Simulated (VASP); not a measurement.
# BePd (P4/mmm) in VASP: a series of runs

BePd is run at these levels: r2SCAN; tasks: single point.

All numbers are computed with VASP 6.6.1; they aren't measurements. Logs are shortened: lines on timing, memory, paths and dates and some standing lists are left out, and cuts for length are marked.

**1. The cell of the first run**

The structure is tetragonal, space group P4/mmm (No. 123). The conventional cell has a = 2.771 Å, b = 2.771 Å, c = 2.813 Å, α = 90.00°, β = 90.00°, γ = 90.00°. Within 3.2 Å of Be (site symmetry 4/mmm) lie 8 Pd at 2.41 Å and 6 Be at 2.77 to 2.81 Å. Pd (site symmetry 4/mmm) has 8 Be at 2.41 Å and 6 Pd at 2.77 to 2.81 Å within 3.2 Å.

**2. Single point, r2SCAN (strain -0.015 along x and y, +0.000 along z)**

POSCAR

```
BePd
1.0
    2.7708050000      0.0000000000      0.0000000000
    0.0000000000      2.7708050000      0.0000000000
    0.0000000000      0.0000000000      2.8130000000
Be Pd
1 1
Direct
    0.0000000000      0.0000000000      0.0000000000
    0.5000000000      0.5000000000      0.5000000000
```

INCAR.step1

```
PREC     = Accurate       # precision mode
ENCUT    = 520            # plane-wave cutoff, eV
ISMEAR   = 0              # smearing method
SIGMA    = 0.15           # smearing width, eV
LREAL    = False          # projectors in reciprocal space
LASPH    = True           # aspherical terms in the spheres
NELM     = 60             # most SCF steps
NBANDS   = 13             # bands
GGA      = PE             # functional
ALGO     = Normal         # electronic algorithm
EDIFF    = 1E-4           # SCF threshold, eV
LWAVE    = True           # write WAVECAR
LCHARG   = False          # write CHGCAR
```

INCAR.step2

```
PREC     = Accurate       # precision mode
ENCUT    = 520            # plane-wave cutoff, eV
EDIFF    = 1E-6           # SCF threshold, eV
ISMEAR   = 0              # smearing method
SIGMA    = 0.15           # smearing width, eV
LREAL    = False          # projectors in reciprocal space
LASPH    = True           # aspherical terms in the spheres
NELM     = 60             # most SCF steps
ALGO     = Normal         # electronic algorithm
ISIF     = 2              # what is computed and relaxed
LWAVE    = False          # write WAVECAR
LCHARG   = False          # write CHGCAR
METAGGA  = R2SCAN         # meta-GGA
LMIXTAU  = True         
NBANDS   = 13             # bands
ISTART   = 1
```

KPOINTS

```
Automatic mesh
0
Gamma
  16 16 16
```

Potentials or basis: VASP PAW PBE potentials, release 64 (Be, Pd).

Started as:

```console
$ cat potpaw_PBE.64/Be/POTCAR potpaw_PBE.64/Pd/POTCAR > POTCAR
$ cp INCAR.step1 INCAR
$ mpirun -np 1 vasp_std > vasp.out
$ cp INCAR.step2 INCAR
$ mpirun -np 1 vasp_std > vasp.out
```

OUTCAR:

```text
PREC = Accurate
   ENCUT = 520
   EDIFF = 1E-6
   ISMEAR = 0
   LREAL = False
   LASPH = True
   NELM = 60
   ISIF = 2
   METAGGA = R2SCAN
   ISTART = 1

 ion  position               nearest neighbor table
   1  0.000  0.000  0.000-   2 2.41   2 2.41   2 2.41   2 2.41   2 2.41   2 2.41   2 2.41   2 2.41

   2  0.500  0.500  0.500-   1 2.41   1 2.41   1 2.41   1 2.41   1 2.41   1 2.41   1 2.41   1 2.41

  LATTYP: Found a simple tetragonal cell.
 ALAT       =     2.7708050000
 C/A-ratio  =     1.0152284264

  Lattice vectors:

 A1 = (   2.7708050000,   0.0000000000,   0.0000000000)
 A2 = (   0.0000000000,   2.7708050000,   0.0000000000)
 A3 = (   0.0000000000,   0.0000000000,   2.8130000000)

Analysis of symmetry for initial positions (statically):
=====================================================================
 Subroutine PRICEL returns:
 Original cell was already a primitive cell.

 Routine SETGRP: Setting up the symmetry group for a
 simple tetragonal supercell.

 Subroutine GETGRP returns: Found 16 space group operations
 (whereof 16 operations were pure point group operations)
 out of a pool of 16 trial point group operations.

The static configuration has the point symmetry D_4h.

Analysis of symmetry for dynamics (positions and initial velocities):
=====================================================================
 Subroutine PRICEL returns:
 Original cell was already a primitive cell.

 Routine SETGRP: Setting up the symmetry group for a
 simple tetragonal supercell.

 Subroutine GETGRP returns: Found 16 space group operations
 (whereof 16 operations were pure point group operations)
 out of a pool of 16 trial point group operations.

The dynamic configuration has the point symmetry D_4h.

 Subroutine INISYM returns: Found 16 space group operations
 (whereof 16 operations are pure point group operations),
 and found     1 'primitive' translations

----------------------------------------------------------------------------------------

                                     Primitive cell

  volume of cell :      21.5964

  direct lattice vectors                    reciprocal lattice vectors
     2.770805000  0.000000000  0.000000000     0.360905946  0.000000000  0.000000000
     0.000000000  2.770805000  0.000000000     0.000000000  0.360905946  0.000000000
     0.000000000  0.000000000  2.813000000     0.000000000  0.000000000  0.355492357

[... 86 lines left out ...]
   NSW    =      0    number of steps for IOM
   IBRION =     -1    ionic relax: 0-MD 1-quasi-New 2-CG
   NFREE  =      0    steps in history (QN), initial steepest desc. (CG)
   ISIF   =      2    stress and relaxation
   ISYM   =      2    0-nonsym 1-usesym 2-fastsym
   POTIM  = 0.5000    time-step for ionic-motion
   TEBEG  =    0.0;   TEEND  =   0.0 temperature during run
   PSTRESS=    0.0 pullay stress
   NELECT =      12.0000    total number of electrons
   NUPDOWN=      -1.0000    fix difference up-down
   EMIN   =  10.00;   EMAX   =-10.00  energy-range for DOS
   EFERMI =   0.00;   METHOD = LEGACY
   ISMEAR =     0;   SIGMA  =   0.15  broadening in eV -4-tet -1-fermi 0-gaus
   EFERMI_NEDOS =   21; number of points for ismear=-14 and -15
   IALGO  =     38    algorithm
   IMIX   =      4    mixing-type and parameters
     AMIX     =   0.40;   BMIX     =  1.00
     AMIX_MAG =   1.60;   BMIX_MAG =  1.00
  volume/ion in A,a.u.               =      10.80        72.87
  Fermi-wavevector in a.u.,A,eV,Ry     =   1.345885  2.543354 24.645689  1.811407
  Thomas-Fermi vector in A             =   2.473762
   LORBIT       =      0    0 simple, 1 ext, 2 COOP (PROOUT), +10 PAW based schemes
   METAGGA = R2SCAN    functional components
   LHFCALC =     F    Hartree Fock is set to
   AEXX    =    0.0000 exact exchange contribution
   IVDW    =     0    specifies the selected vdW correction
   LEPSILON=     F    determine dielectric tensor
   LRPA    =     F    only Hartree local field effects (RPA)
 non-spin polarized calculation
 Gauss-broadening in eV      SIGMA  =   0.15
  energy-cutoff  :      520.00
  volume of cell :       21.60
 maximum number of plane-waves:       599
 NGX is ok and might be reduce to    24
   NGX = 11   NGY = 11   NGZ = 11

 number of electron      12.0000004 magnetization

 Free energy of the ion-electron system (eV)
  ---------------------------------------------------
  ext. energy  EPLUGINS =         0.00000000
  ---------------------------------------------------
  free energy    TOTEN  =       -28.44910484 eV

  energy without entropy =      -28.44063787  energy(sigma->0) =      -28.44487136

 E-fermi :  10.3034     XC(G=0): -13.6345

 val. band max:       10.3018632933   @ k =   0.5000   0.1875   0.3750
 cond. band min:      10.3066368352   @ k =   0.4375   0.1250   0.4375
 fundamental gap:      0.0047735419
 Fermi energy:        10.3034148683

 k-point     1 :       0.0000    0.0000    0.0000
  band No.  band energies     occupation
      1      -0.2060      2.00000
      2       4.1915      2.00000
      3       4.2370      2.00000
      4       7.7222      2.00000
      5       7.7222      2.00000
      6       7.7900      2.00000
      7      15.8916      0.00000
      8      16.3834      0.00000
      9      16.3834      0.00000
     10      25.1933      0.00000
     11      25.3728      0.00000
     12      28.8123      0.00000
     13      31.2005      0.00000
[... 354 lines left out ...]
  band No.  band energies     occupation
      1       3.0887      2.00000
      2       4.4858      2.00000
      3       5.0046      2.00000
      4       6.0347      2.00000
      5       6.7739      2.00000
      6       7.6673      2.00000
      7      10.3625      0.57748
      8      19.7361      0.00000
      9      21.2011      0.00000
     10      23.2487      0.00000
     11      24.2627      0.00000
     12      26.3950      0.00000
     13      27.9730      0.00000

 [... further k-points ...]
[... 5 lines left out ...]
  --------------------------------------------------------------------------------------
  -------------------------------------------------------------------------------------
  Total        0.8978499      0.8978499      0.8591768      0.0000000      0.0000000      0.0000000
  in kB       66.6089652     66.6089652     63.7399120      0.0000000      0.0000000      0.0000000
  external PRESSURE =      65.6526142 kB  Pullay stress =       0.0000000 kB

 VOLUME and BASIS-vectors are now :
 -----------------------------------------------------------------------------
  energy-cutoff  :      520.00
  volume of cell :       21.60
      direct lattice vectors                 reciprocal lattice vectors
     2.770805000  0.000000000  0.000000000     0.360905946  0.000000000  0.000000000
     0.000000000  2.770805000  0.000000000     0.000000000  0.360905946  0.000000000
     0.000000000  0.000000000  2.813000000     0.000000000  0.000000000  0.355492357

 POSITION                                       TOTAL-FORCE (eV/Angst)
 -----------------------------------------------------------------------------------
      0.00000      0.00000      0.00000         0.000000      0.000000      0.000000
      1.38540      1.38540      1.40650         0.000000      0.000000      0.000000
 -----------------------------------------------------------------------------------
    total drift:                                0.000000     -0.000000     -0.000000

  FREE ENERGIE OF THE ION-ELECTRON SYSTEM (eV)
  ---------------------------------------------------
  free  energy   TOTEN  =       -28.4491048393 eV

  energy  without entropy=      -28.4406378740  energy(sigma->0) =      -28.44487136
```

OUTCAR.step1:

```text
PREC = Accurate
   ENCUT = 520
   ISMEAR = 0
   LREAL = False
   LASPH = True
[... 608 lines left out ...]
      0.00000      0.00000      0.00000         0.000000      0.000000      0.000000
      1.38540      1.38540      1.40650         0.000000      0.000000      0.000000
 -----------------------------------------------------------------------------------
    total drift:                                0.000000     -0.000000     -0.000000

  FREE ENERGIE OF THE ION-ELECTRON SYSTEM (eV)
  ---------------------------------------------------
  free  energy   TOTEN  =       -10.1183036492 eV

  energy  without entropy=      -10.1093718936  energy(sigma->0) =      -10.11383777
```

OSZICAR.step1:

```text
N       E                     dE             d eps       ncg     rms          rms(c)
DAV:   1     0.479062514945E+02    0.47906E+02   -0.63659E+03 10642   0.881E+02
DAV:   2    -0.100697150639E+02   -0.57976E+02   -0.54117E+02 12525   0.187E+02
DAV:   3    -0.110801488214E+02   -0.10104E+01   -0.10087E+01 12975   0.251E+01
DAV:   4    -0.110864574508E+02   -0.63086E-02   -0.63081E-02 12756   0.227E+00
DAV:   5    -0.110865826271E+02   -0.12518E-03   -0.12518E-03 13093   0.308E-01    0.106E+01
DAV:   6    -0.102327041182E+02    0.85388E+00   -0.72857E+00 11975   0.201E+01    0.336E+00
DAV:   7    -0.101362482695E+02    0.96456E-01   -0.49016E-01 11565   0.578E+00    0.196E+00
DAV:   8    -0.101194162979E+02    0.16832E-01   -0.47574E-03 12855   0.490E-01    0.473E-01
DAV:   9    -0.101182964028E+02    0.11199E-02   -0.10071E-03 13330   0.189E-01    0.368E-02
DAV:  10    -0.101183036492E+02   -0.72464E-05   -0.17545E-05  6905   0.389E-02
   1 F= -.10118304E+02 E0= -.10113838E+02  d E =-.893176E-02
```

Wall time 6.1 min (1 thread of Oxide Virtual Turin-like, shared host); peak memory 0.21 GiB.

What came out:

```yaml
Free_energy: -28.4491 eV
Pressure: 6.6 GPa
Band_gap_on_the_k_mesh: zero (bands 6 and 7 overlap by 6.69 eV)
```

Caveat: the cell differs from its parent crystal (strain -0.015 along x and y, +0.000 along z); the cell stands under pressure; the PAW data sets were made with another functional, which shifts forces and pressure a little.

**3. Single point, r2SCAN (strain +0.000 along x and y, -0.015 along z)**

POSCAR

```
BePd
1.0
    2.8130000000      0.0000000000      0.0000000000
    0.0000000000      2.8130000000      0.0000000000
    0.0000000000      0.0000000000      2.7708050000
Be Pd
1 1
Direct
    0.0000000000      0.0000000000      0.0000000000
    0.5000000000      0.5000000000      0.5000000000
```

INCAR.step1

```
SYSTEM = BePd
ALGO     = Normal         ! electronic algorithm
EDIFF    = 1E-4           ! SCF threshold, eV
ENCUT    = 520            ! plane-wave cutoff, eV
GGA      = PE             ! functional
ISMEAR   = 0              ! smearing method
LASPH    = .True.         ! aspherical terms in the spheres
LCHARG   = .False.        ! write CHGCAR
LREAL    = .False.        ! projectors in reciprocal space
LWAVE    = .True.         ! write WAVECAR
NBANDS   = 13             ! bands
NELM     = 100            ! most SCF steps
PREC     = Accurate       ! precision mode
SIGMA    = 0.15           ! smearing width, eV
```

INCAR.step2

```
SYSTEM = BePd
ALGO     = Normal         ! electronic algorithm
EDIFF    = 1E-7           ! SCF threshold, eV
ENCUT    = 520            ! plane-wave cutoff, eV
ISIF     = 2              ! what is computed and relaxed
ISMEAR   = 0              ! smearing method
ISTART   = 1            
LASPH    = .True.         ! aspherical terms in the spheres
LCHARG   = .False.        ! write CHGCAR
LMIXTAU  = .True.       
LREAL    = .False.        ! projectors in reciprocal space
LWAVE    = .False.        ! write WAVECAR
METAGGA  = R2SCAN         ! meta-GGA
NBANDS   = 13             ! bands
NELM     = 100            ! most SCF steps
PREC     = Accurate       ! precision mode
SIGMA    = 0.15           ! smearing width, eV
```

KPOINTS

```
k-points
0
Gamma
  16 16 16
  0 0 0
```

Potentials or basis: VASP PAW PBE potentials, release 64 (Be, Pd).

Started as:

```console
$ cat potpaw_PBE.64/Be/POTCAR potpaw_PBE.64/Pd/POTCAR > POTCAR
$ cp INCAR.step1 INCAR
$ mpirun -np 1 vasp_std > vasp.out
$ cp INCAR.step2 INCAR
$ mpirun -np 1 vasp_std > vasp.out
```

Run time: 7.8 min. Hardware: 1 thread of Oxide Virtual Turin-like, shared host; peak memory 0.21 GiB.

The run converged. Its results:

| Property | Result |
| --- | --- |
| Free energy | -28.4590 eV |
| Pressure | 3.4 GPa |
| Band gap on the k mesh | zero (bands 6 and 7 overlap by 6.64 eV) |

Stress tensor (GPa, compression positive):
```
3.06 0.00 0.00
0.00 3.06 0.00
0.00 0.00 4.08
```

Levels at points of the mesh, in eV from the Fermi level:
```csv
k point,band 4,band 5,band 6,band 7,band 8,band 9
"(0.00, 0.00, 0.00)",-2.57,-2.49,-2.49,5.74,5.74,6.23
"(0.50, 0.00, 0.00)",-4.20,-4.05,-2.35,-0.09,11.06,11.33
"(0.50, 0.50, 0.00)",-3.53,-2.08,-2.08,-1.44,5.75,6.32
"(0.00, 0.00, 0.50)",-4.23,-4.23,-2.40,0.16,11.13,11.13
"(0.50, 0.00, 0.50)",-3.61,-2.02,-1.94,-1.36,5.98,6.48
"(0.50, 0.50, 0.50)",-1.35,-1.26,5.20,5.95,5.95,5.98
```

Caveat: the cell differs from its parent crystal (strain +0.000 along x and y, -0.015 along z); the cell stands under pressure; the PAW data sets were made with another functional, which shifts forces and pressure a little.
